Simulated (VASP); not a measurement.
# Bi3Sb4O16 (a cell with a defect) in VASP: further runs

One crystal, Bi3Sb4O16 (a cell with a defect), is run at these levels: PBE; tasks: single point.

Everything below comes from runs of VASP 6.6.1. Logs are shortened: lines on timing, memory, paths and dates and some standing lists are left out, and cuts for length are marked.

### 1 Starting point

The cell holds a defect, 23 atoms: a = 9.721 Å, b = 5.432 Å, c = 6.467 Å, α = 104.15°, β = 67.93°, γ = 90.00°.

### 2 Single point, PBE

The input, INCAR:

```
ALGO     = Fast           # electronic algorithm
EDIFF    = 1E-7           # SCF threshold, eV
ENCUT    = 520            # plane-wave cutoff, eV
GGA      = PE             # functional
ISIF     = 2              # what is computed and relaxed
ISMEAR   = -1             # smearing method
LASPH    = T              # aspherical terms in the spheres
LCHARG   = F              # write CHGCAR
LREAL    = Auto         
LWAVE    = F              # write WAVECAR
NBANDS   = 98             # bands
NELM     = 60             # most SCF steps
PREC     = Accurate       # precision mode
SIGMA    = 0.1            # smearing width, eV
```

The input, KPOINTS:

```
k-points
0
Gamma
  2 3 3
```

The input, POSCAR:

```
Bi3Sb4O16
1.0
    0.0000000000      9.7209000000      0.0000000000
    5.4317400000      0.0000000000      0.0000000000
   -1.5807620000      2.4302250000     -5.7803420000
Bi Sb O
3 4 16
Direct
    0.4207329015      0.7432703176      0.5328842134
    0.1172069048      0.2484370694      0.4867649700
    0.8577473150      0.7446711361      0.4740890764
    0.0040133241     -0.0045222182     -0.0261560648
    0.2510437439      0.4984374742     -0.0082898209
    0.4905387469      0.0087973182      0.0350999993
    0.7499039110      0.4944673666     -0.0059356350
    0.5145312246      0.9979049220      0.7173724323
    0.0835582851      0.5319804001      0.2903835102
    0.0022512191      0.0231107971      0.2849744877
    0.4240550695      0.4527266354      0.6959228364
    0.1956629077      0.1589683191      0.8483899396
    0.3629545554      0.3551182256      0.1589783096
    0.2957970793      0.8510714137      0.1114757570
    0.1472733595      0.6633252796      0.8210574738
    0.9952987489      0.9559688015      0.6683156464
    0.6257880689      0.5453453965      0.3265149363
    0.4375305972      0.0424913842      0.3715614059
    0.8890908942      0.4536534499      0.6696192025
    0.6850779056      0.1495530175      0.9243428849
    0.8975463168      0.3462779679      0.0889386822
    0.8240833737      0.8245842401      0.1072768705
    0.6048837629      0.6674007749      0.9178633375
```

Potentials or basis: VASP PAW PBE potentials, release 64 (Bi_d, Sb, O).

Command:

```
$ cat potpaw_PBE.64/Bi_d/POTCAR potpaw_PBE.64/Sb/POTCAR potpaw_PBE.64/O/POTCAR > POTCAR
$ mpirun -np 1 vasp_std > vasp.out
```

OUTCAR:

```text
EDIFF = 1E-7
   ENCUT = 520
   GGA = PE
   ISIF = 2
   ISMEAR = -1
   LASPH = T
   LREAL = Auto
   NELM = 60
   PREC = Accurate

 ion  position               nearest neighbor table
   1  0.421  0.743  0.533-   8 2.04  17 2.05  11 2.11  18 2.11  15 2.72  12 2.91   5 3.40   6 3.53
                             7 3.68   6 3.68
   2  0.117  0.248  0.487-  10 2.18  19 2.22  16 2.27   9 2.32  13 2.71  14 2.80  15 2.82  12 2.86
                             4 3.54   5 3.57   6 3.68   3 3.73   3 3.73   7 3.79   4 3.82
   3  0.858  0.745  0.474-   9 2.22  16 2.29  10 2.32  19 2.34  22 2.65  21 2.77  17 2.88   7 3.60
                             4 3.61   7 3.72   2 3.73   2 3.73
   4  0.004  0.995  0.974-  16 1.97  10 1.97  22 1.98  21 2.00  12 2.03  15 2.07   2 3.54   3 3.61
                             7 3.61   5 3.65   5 3.66   7 3.67   2 3.82
   5  0.251  0.498  0.992-   9 1.97  11 1.97  14 2.00  12 2.02  13 2.06  15 2.09   1 3.40   2 3.57
                             6 3.65   4 3.65   6 3.66   4 3.66
   6  0.491  0.009  0.035-   8 1.96  20 1.98  23 1.98  18 2.00  14 2.02  13 2.06   1 3.53   7 3.64
                             5 3.65   7 3.66   5 3.66   1 3.68   2 3.68
   7  0.750  0.494  0.994-  23 1.96  20 1.98  17 1.98  19 1.98  21 2.00  22 2.01   3 3.60   4 3.61
                             6 3.64   6 3.66   4 3.67   1 3.68   3 3.72   2 3.79
   8  0.515  0.998  0.717-   6 1.96   1 2.04
   9  0.084  0.532  0.290-   5 1.97   3 2.22   2 2.32
  10  0.002  0.023  0.285-   4 1.97   2 2.18   3 2.32
  11  0.424  0.453  0.696-   5 1.97   1 2.11
  12  0.196  0.159  0.848-   5 2.02   4 2.03   2 2.86   1 2.91
  13  0.363  0.355  0.159-   6 2.06   5 2.06   2 2.71
  14  0.296  0.851  0.111-   5 2.00   6 2.02   2 2.80
  15  0.147  0.663  0.821-   4 2.07   5 2.09   1 2.72   2 2.82
  16  0.995  0.956  0.668-   4 1.97   2 2.27   3 2.29
  17  0.626  0.545  0.327-   7 1.98   1 2.05   3 2.88
  18  0.438  0.042  0.372-   6 2.00   1 2.11
  19  0.889  0.454  0.670-   7 1.98   2 2.22   3 2.34
  20  0.685  0.150  0.924-   7 1.98   6 1.98
  21  0.898  0.346  0.089-   4 2.00   7 2.00   3 2.77
  22  0.824  0.825  0.107-   4 1.98   7 2.01   3 2.65
  23  0.605  0.667  0.918-   7 1.96   6 1.98

  LATTYP: Found a triclinic cell.
 ALAT       =     7.3585581974
 B/A-ratio  =     0.8787888053
 C/A-ratio  =     1.7860665238
 COS(alpha) =     0.0120085380
 COS(beta)  =     0.5319049666
 COS(gamma) =     0.6983476965

  Lattice vectors:

 A1 = (  -3.8509780000,  -2.4302250000,   5.7803420000)
 A2 = (   1.5807620000,  -2.4302250000,   5.7803420000)
 A3 = (  -9.2827180000,   7.2906750000,   5.7803420000)

Analysis of symmetry for initial positions (statically):
=====================================================================
 Subroutine PRICEL returns:
 Original cell was already a primitive cell.

 Routine SETGRP: Setting up the symmetry group for a
[... 158 lines left out ...]
   NELECT =     161.0000    total number of electrons
   NUPDOWN=      -1.0000    fix difference up-down
   EMIN   =  10.00;   EMAX   =-10.00  energy-range for DOS
   EFERMI =   0.00;   METHOD = LEGACY
   ISMEAR =    -1;   SIGMA  =   0.10  broadening in eV -4-tet -1-fermi 0-gaus
   EFERMI_NEDOS =   21; number of points for ismear=-14 and -15
   IALGO  =     68    algorithm
   IMIX   =      4    mixing-type and parameters
     AMIX     =   0.40;   BMIX     =  1.00
     AMIX_MAG =   1.60;   BMIX_MAG =  1.00
  volume/ion in A,a.u.               =      13.27        89.55
  Fermi-wavevector in a.u.,A,eV,Ry     =   1.322768  2.499670 23.806333  1.749716
  Thomas-Fermi vector in A             =   2.452425
   LORBIT       =      0    0 simple, 1 ext, 2 COOP (PROOUT), +10 PAW based schemes
   GGA     = PE    functional components
   LHFCALC =     F    Hartree Fock is set to
   AEXX    =    0.0000 exact exchange contribution
   IVDW    =     0    specifies the selected vdW correction
   LEPSILON=     F    determine dielectric tensor
   LRPA    =     F    only Hartree local field effects (RPA)
 non-spin polarized calculation
 RMM-DIIS sequential band-by-band and
  energy-cutoff  :      520.00
  volume of cell :      305.21
 maximum number of plane-waves:      8239
   NGX = 37   NGY = 21   NGZ = 25

 number of electron     160.9999993 magnetization

 Free energy of the ion-electron system (eV)
  ---------------------------------------------------
  ext. energy  EPLUGINS =         0.00000000
  ---------------------------------------------------
  free energy    TOTEN  =      -132.68146466 eV

  energy without entropy =     -132.38070785  energy(sigma->0) =     -132.53108626

 E-fermi :   4.8588     XC(G=0): -10.5946

 val. band max:        4.8188141015   @ k =   0.0000  -0.3333   0.3333
 cond. band min:       5.1357908489   @ k =   0.0000   0.0000   0.0000
 fundamental gap:      0.3169767474
 Fermi energy:         4.8587609206

 k-point     1 :       0.0000    0.0000    0.0000
  band No.  band energies     occupation
      1     -17.6194      2.00000
      2     -17.5712      2.00000
      3     -17.2461      2.00000
      4     -17.1935      2.00000
      5     -17.1696      2.00000
      6     -16.9229      2.00000
[... 939 lines left out ...]
     91      10.9805      0.00000
     92      11.1509      0.00000
 [bands above 92 left out]

------------------------ aborting loop because EDIFF is reached ----------------------------------------

  FORCE on cell =-STRESS in cart. coord.  units (eV):
  Direction    XX          YY          ZZ          XY          YZ          ZX
  --------------------------------------------------------------------------------------
  -------------------------------------------------------------------------------------
  Total        7.4185004     11.4714012      9.2173268      0.6585728     -2.4551437      0.9627814
  in kB       38.9428494     60.2182412     48.3856504      3.4571273    -12.8880887      5.0540474
  external PRESSURE =      49.1822470 kB  Pullay stress =       0.0000000 kB

 VOLUME and BASIS-vectors are now :
 -----------------------------------------------------------------------------
  energy-cutoff  :      520.00
  volume of cell :      305.21
      direct lattice vectors                 reciprocal lattice vectors
     0.000000000  9.720900000  0.000000000     0.000000000  0.102871133  0.043250036
     5.431740000  0.000000000  0.000000000     0.184103068  0.000000000 -0.050347044
    -1.580762000  2.430225000 -5.780342000     0.000000000  0.000000000 -0.173000144

 POSITION                                       TOTAL-FORCE (eV/Angst)
 -----------------------------------------------------------------------------------
      3.19489      5.38493     -3.08025        -0.022603     -0.120074      0.004721
      0.57999      2.32231     -2.81367         0.001197      0.071869     -0.000559
      3.29544      9.49022     -2.74040         0.006176     -0.042157      0.005647
      3.86776      2.40567     -5.62915        -0.010613      0.048583      0.017026
      1.13972      4.85045     -5.73242        -0.005145     -0.016617      0.006716
     -0.00770      4.85378     -0.20289         0.028512     -0.038691     -0.041526
[... 15 lines left out ...]
      4.30935      8.27154     -0.62010        -0.021632     -0.018371     -0.010790
      2.17422      8.11063     -5.30556         0.011534     -0.030922      0.011176
 -----------------------------------------------------------------------------------
    total drift:                               -0.025569      0.010688      0.043867

  FREE ENERGIE OF THE ION-ELECTRON SYSTEM (eV)
  ---------------------------------------------------
  free  energy   TOTEN  =      -132.6814646641 eV

  energy  without entropy=     -132.3807078489  energy(sigma->0) =     -132.53108626
```

OSZICAR:

```text
N       E                     dE             d eps       ncg     rms          rms(c)
DAV:   1     0.205660913928E+04    0.20566E+04   -0.75999E+04  1960   0.175E+03
DAV:   2     0.167948298670E+03   -0.18887E+04   -0.18111E+04  2184   0.472E+02
DAV:   3    -0.136427558915E+03   -0.30438E+03   -0.29362E+03  2166   0.214E+02
DAV:   4    -0.157298944101E+03   -0.20871E+02   -0.20239E+02  2344   0.583E+01
[... 13 lines left out ...]
RMM:  18    -0.132681464500E+03   -0.30398E-05   -0.16837E-05  3248   0.131E-02    0.858E-03
RMM:  19    -0.132681464649E+03   -0.14904E-06   -0.25427E-06  2588   0.581E-03    0.602E-03
RMM:  20    -0.132681464447E+03    0.20231E-06   -0.19927E-06  2368   0.456E-03    0.230E-03
RMM:  21    -0.132681464626E+03   -0.17865E-06   -0.14031E-06  2803   0.355E-03    0.874E-04
RMM:  22    -0.132681464664E+03   -0.38423E-07   -0.14077E-07  1520   0.156E-03
   1 F= -.13268146E+03 E0= -.13253109E+03  d E =-.300757E+00
```

stdout:

```text
POSCAR found type information on POSCAR BiSbO
 POSCAR found :  3 types and      23 ions
 scaLAPACK will be used
 LDA part: xc-table for (Slater+PW92), standard interpolation
 POSCAR, INCAR and KPOINTS ok, starting setup
 FFT: planning ... GRIDC
 FFT: planning ... GRID_SOFT
 FFT: planning ... GRID
 WAVECAR not read
 entering main loop
```

Wall time 5.9 min (1 thread of AMD EPYC 9R45 (Zen 5), shared host); peak memory 0.42 GiB.

Results:

| Property | Result |
| --- | --- |
| Free energy | -132.6815 eV |
| Pressure | 4.9 GPa |
| Largest force | 0.122 eV/Å |
| Band gap on the k mesh | none (metal or under the smearing width) |

Forces on the atoms (eV/Å):
```
Bi  -0.023 -0.120  0.005
Bi   0.001  0.072 -0.001
Bi   0.006 -0.042  0.006
Sb  -0.011  0.049  0.017
Sb  -0.005 -0.017  0.007
Sb   0.029 -0.039 -0.042
Sb  -0.001  0.028 -0.011
O    0.045  0.038 -0.005
O    0.001 -0.001 -0.005
O   -0.008  0.000 -0.003
O   -0.062  0.040  0.005
O   -0.002 -0.006 -0.005
O   -0.009 -0.002  0.017
O    0.012  0.003 -0.005
O   -0.008  0.011 -0.034
O   -0.008 -0.017  0.013
O   -0.023  0.055  0.026
O    0.074 -0.003  0.020
O    0.005 -0.008 -0.004
O   -0.019  0.005  0.008
O    0.016  0.004 -0.009
O   -0.022 -0.018 -0.011
O    0.012 -0.031  0.011
```

Levels at points of the mesh, in eV from the Fermi level:
```tsv
k point	band 79	band 80	band 81	band 82	band 83	band 84
(0.00, 0.00, 0.00)	-0.30	-0.19	-0.07	0.28	3.22	3.82
(0.50, 0.00, 0.00)	-0.28	-0.20	-0.16	0.38	3.37	3.50
```

Caveat: the k mesh is coarse (spacing up to 0.40 Å⁻¹), so the values aren't converged; spin-orbit coupling is left out, which moves the levels of the heavy elements; an odd number of electrons without spin polarisation forces a metal; a magnetic or distorted state may lie lower.

### 3 Single point, PBE

The input, INCAR:

```
SYSTEM = Bi3Sb4O16
PREC = Accurate
ENCUT = 520
EDIFF = 1E-7
ISMEAR = -1
SIGMA = 0.1
LREAL = Auto
LASPH = .TRUE.
NELM = 60
ALGO = Fast
ISIF = 2
LWAVE = .FALSE.
LCHARG = .FALSE.
GGA = PE
NBANDS = 98
```

The input, KPOINTS:

```
regular mesh
0
G
  2 3 3
  0 0 0
```

The input, POSCAR:

```
Bi3Sb4O16
1.0
    0.0000000000      9.7209000000      0.0000000000
    5.4317400000      0.0000000000      0.0000000000
   -1.5807620000      2.4302250000     -5.7803420000
Bi Sb O
3 4 16
Direct
    0.3998855418      0.7694127766      0.5352375344
    0.1141688963      0.2192461018      0.4685157037
    0.8087021534      0.6408164054      0.4740290453
    0.0026987663     -0.0126361646     -0.0205036311
    0.2485597678      0.5019892535      0.0003840603
    0.4944763716      0.0137837448      0.0248732687
    0.7460965713      0.4947478355     -0.0050535072
    0.5210286195      0.9828181970      0.7038611210
    0.0794736638      0.5230593059      0.2954999894
   -0.0156921593      0.0196779289      0.2972448689
    0.4186423775      0.4819464885      0.7078345883
    0.2017716221      0.1470050788      0.8593427517
    0.3679279080      0.3571475918      0.1506348586
    0.2962703822      0.8566899402      0.1371351384
    0.1346480138      0.6516110879      0.8455131202
    1.0045601535      0.9494632616      0.6711576927
    0.6110496281      0.5475457164      0.3240278862
    0.4775098085      0.0512854758      0.3428937250
    0.8936598115      0.4450646262      0.6746697687
    0.6884222297      0.1530759538      0.9076905830
    0.8865402163      0.3434453608      0.1068490411
    0.8146416386      0.8275139842      0.1038282856
    0.6158302938      0.6644423634      0.8866414825
```

Potentials or basis: VASP PAW PBE potentials, release 64 (Bi_d, Sb, O).

Command:

```
$ cat potpaw_PBE.64/Bi_d/POTCAR potpaw_PBE.64/Sb/POTCAR potpaw_PBE.64/O/POTCAR > POTCAR
$ mpirun -np 1 vasp_std > vasp.out
```

It took 7.1 min on 1 thread of AMD EPYC 9R45 (Zen 5), shared host; peak memory 0.43 GiB.

It converged, with:

- Free energy: -131.9577 eV
- Pressure: 4.5 GPa
- Largest force: 1.321 eV/Å
- Band gap on the k mesh: none (metal or under the smearing width)

Forces on the atoms (eV/Å):
```
Bi  -0.119  0.017  0.101
Bi  -0.034  0.094 -0.099
Bi   1.131  0.657  0.186
Sb   0.021  0.035 -0.051
Sb  -0.016 -0.063 -0.022
Sb  -0.089 -0.140 -0.003
Sb  -0.075 -0.047  0.007
O    0.113  0.022 -0.059
O    0.007 -0.066 -0.030
O   -0.181  0.026  0.031
O   -0.082 -0.004  0.003
O    0.009 -0.121 -0.030
O   -0.018 -0.010 -0.022
O   -0.084 -0.011  0.042
O    0.012 -0.052  0.035
O   -0.070 -0.219 -0.013
O   -0.057  0.175 -0.066
O   -0.061 -0.048 -0.100
O   -0.113 -0.158  0.079
O   -0.179 -0.012 -0.036
O   -0.035 -0.026  0.003
O   -0.128  0.013 -0.041
O    0.046 -0.061  0.085
```

Stress tensor (GPa, compression positive):
```
 3.06 -0.64  1.04
-0.64  5.95 -2.95
 1.04 -2.95  4.36
```

Levels at points of the mesh, in eV from the Fermi level:
```
           k point  band 77  band 78  band 79  band 80  band 81  band 82  band 83  band 84  band 85  band 86
(0.00, 0.00, 0.00)    -0.46    -0.30    -0.26    -0.20    -0.07     0.04     3.21     3.72     4.04     4.38
(0.50, 0.00, 0.00)    -0.37    -0.31    -0.26    -0.21    -0.09     0.04     3.30     3.45     3.95     4.44
```

Caveat: the k mesh is coarse (spacing up to 0.40 Å⁻¹), so the values aren't converged; spin-orbit coupling is left out, which moves the levels of the heavy elements; an odd number of electrons without spin polarisation forces a metal; a magnetic or distorted state may lie lower.

### 4 Single point, PBE

The input, INCAR:

```
ALGO = Fast
EDIFF = 1E-6
ENCUT = 520
GGA = PE
ISIF = 2
ISMEAR = -1
LASPH = T
LCHARG = T
LELF = T
LREAL = Auto
LVHAR = T
LWAVE = F
NBANDS = 98
NELM = 80
PREC = Accurate
SIGMA = 0.1
```

The input, KPOINTS:

```
k-points
0
Gamma
  2 3 3
```

The input, POSCAR:

```
Bi3Sb4O16
1.0
    0.0000000000      9.7209000000      0.0000000000
    5.4317400000      0.0000000000      0.0000000000
   -1.5807620000      2.4302250000     -5.7803420000
Bi Sb O
3 4 16
Direct
    0.3823312505      0.7520301596      0.5125283244
    0.0789541101      0.2569542753      0.4662971499
    0.6416320309      0.2556967354      0.5255308423
    0.0091006342     -0.0083185900     -0.0356153667
    0.2484607811      0.5021210391      0.0078398475
    0.4955336672      0.0050396031      0.0255078333
    0.7497855300      0.5059524106      0.0052879224
    0.4972491174      0.9772752320      0.7143478708
    0.0754965017      0.5478538758      0.3037192263
   -0.0150233549      0.0023769023      0.2821156603
    0.4159490955      0.4686910197      0.7092312185
    0.2037844398      0.1494283416      0.8883752899
    0.3523051197      0.3372387637      0.1782901427
    0.3038907842      0.8415791274      0.1510284340
    0.1366188436      0.6453237319      0.8403793409
    1.0622006944      0.9580630561      0.6279176907
    0.6104566573      0.5466043473      0.3296661339
    0.5042407924      0.0447091959      0.3311091281
    0.8738075361      0.4548034041      0.6727608851
    0.6755008029      0.1758093130      0.8919726549
    0.8948167337      0.3330936701      0.0815171490
    0.8146039261      0.8508950503      0.0745942022
    0.6020825682      0.6542702429      0.9104937044
```

Command:

```
$ cat potpaw_PBE.64/Bi_d/POTCAR potpaw_PBE.64/Sb/POTCAR potpaw_PBE.64/O/POTCAR > POTCAR
$ mpirun -np 1 vasp_std > vasp.out
```

Run time: 10 min. Hardware: 1 thread of Intel Xeon Platinum 8559C (Emerald Rapids), shared host; peak memory 0.45 GiB.

It converged, with:

```yaml
Free_energy: -132.6814 eV
Pressure: 4.9 GPa
Largest_force: 0.118 eV/Å
Band_gap_on_the_k_mesh: none (metal or under the smearing width)
```

Forces in eV/Å, atoms in the order of the input:
```
Bi  -0.004 -0.069  0.000
Bi   0.024  0.115 -0.016
Bi   0.007  0.053 -0.010
Sb  -0.029  0.035  0.054
Sb   0.016  0.012 -0.002
Sb   0.006 -0.037 -0.020
Sb  -0.008 -0.040  0.017
O    0.007  0.002 -0.001
O    0.062 -0.040 -0.001
O   -0.049 -0.038  0.005
O   -0.001  0.002  0.012
O   -0.015 -0.004  0.011
O    0.005 -0.010  0.029
O    0.007  0.007  0.001
O    0.007  0.009 -0.020
O   -0.072  0.006 -0.016
O    0.002  0.008  0.007
O    0.000  0.009 -0.009
O    0.020 -0.050 -0.025
O    0.026  0.020  0.007
O   -0.008  0.027 -0.013
O    0.015 -0.010 -0.017
O   -0.016 -0.006  0.009
```

Stress tensor (GPa, compression positive):
```
 3.92  0.37  0.50
 0.37  6.03 -1.30
 0.50 -1.30  4.87
```

Levels at points of the mesh, in eV from the Fermi level:
| k point | band 77 | band 78 | band 79 | band 80 | band 81 | band 82 | band 83 | band 84 | band 85 | band 86 |
| --- | --- | --- | --- | --- | --- | --- | --- | --- | --- | --- |
| (0.00, 0.00, 0.00) | -0.38 | -0.37 | -0.30 | -0.19 | -0.07 | 0.28 | 3.23 | 3.82 | 4.23 | 4.70 |
| (0.50, 0.00, 0.00) | -0.39 | -0.36 | -0.28 | -0.20 | -0.16 | 0.39 | 3.38 | 3.50 | 4.36 | 4.62 |

Caveat: the k mesh is coarse (spacing up to 0.40 Å⁻¹), so the values aren't converged; spin-orbit coupling is left out, which moves the levels of the heavy elements; an odd number of electrons without spin polarisation forces a metal; a magnetic or distorted state may lie lower.
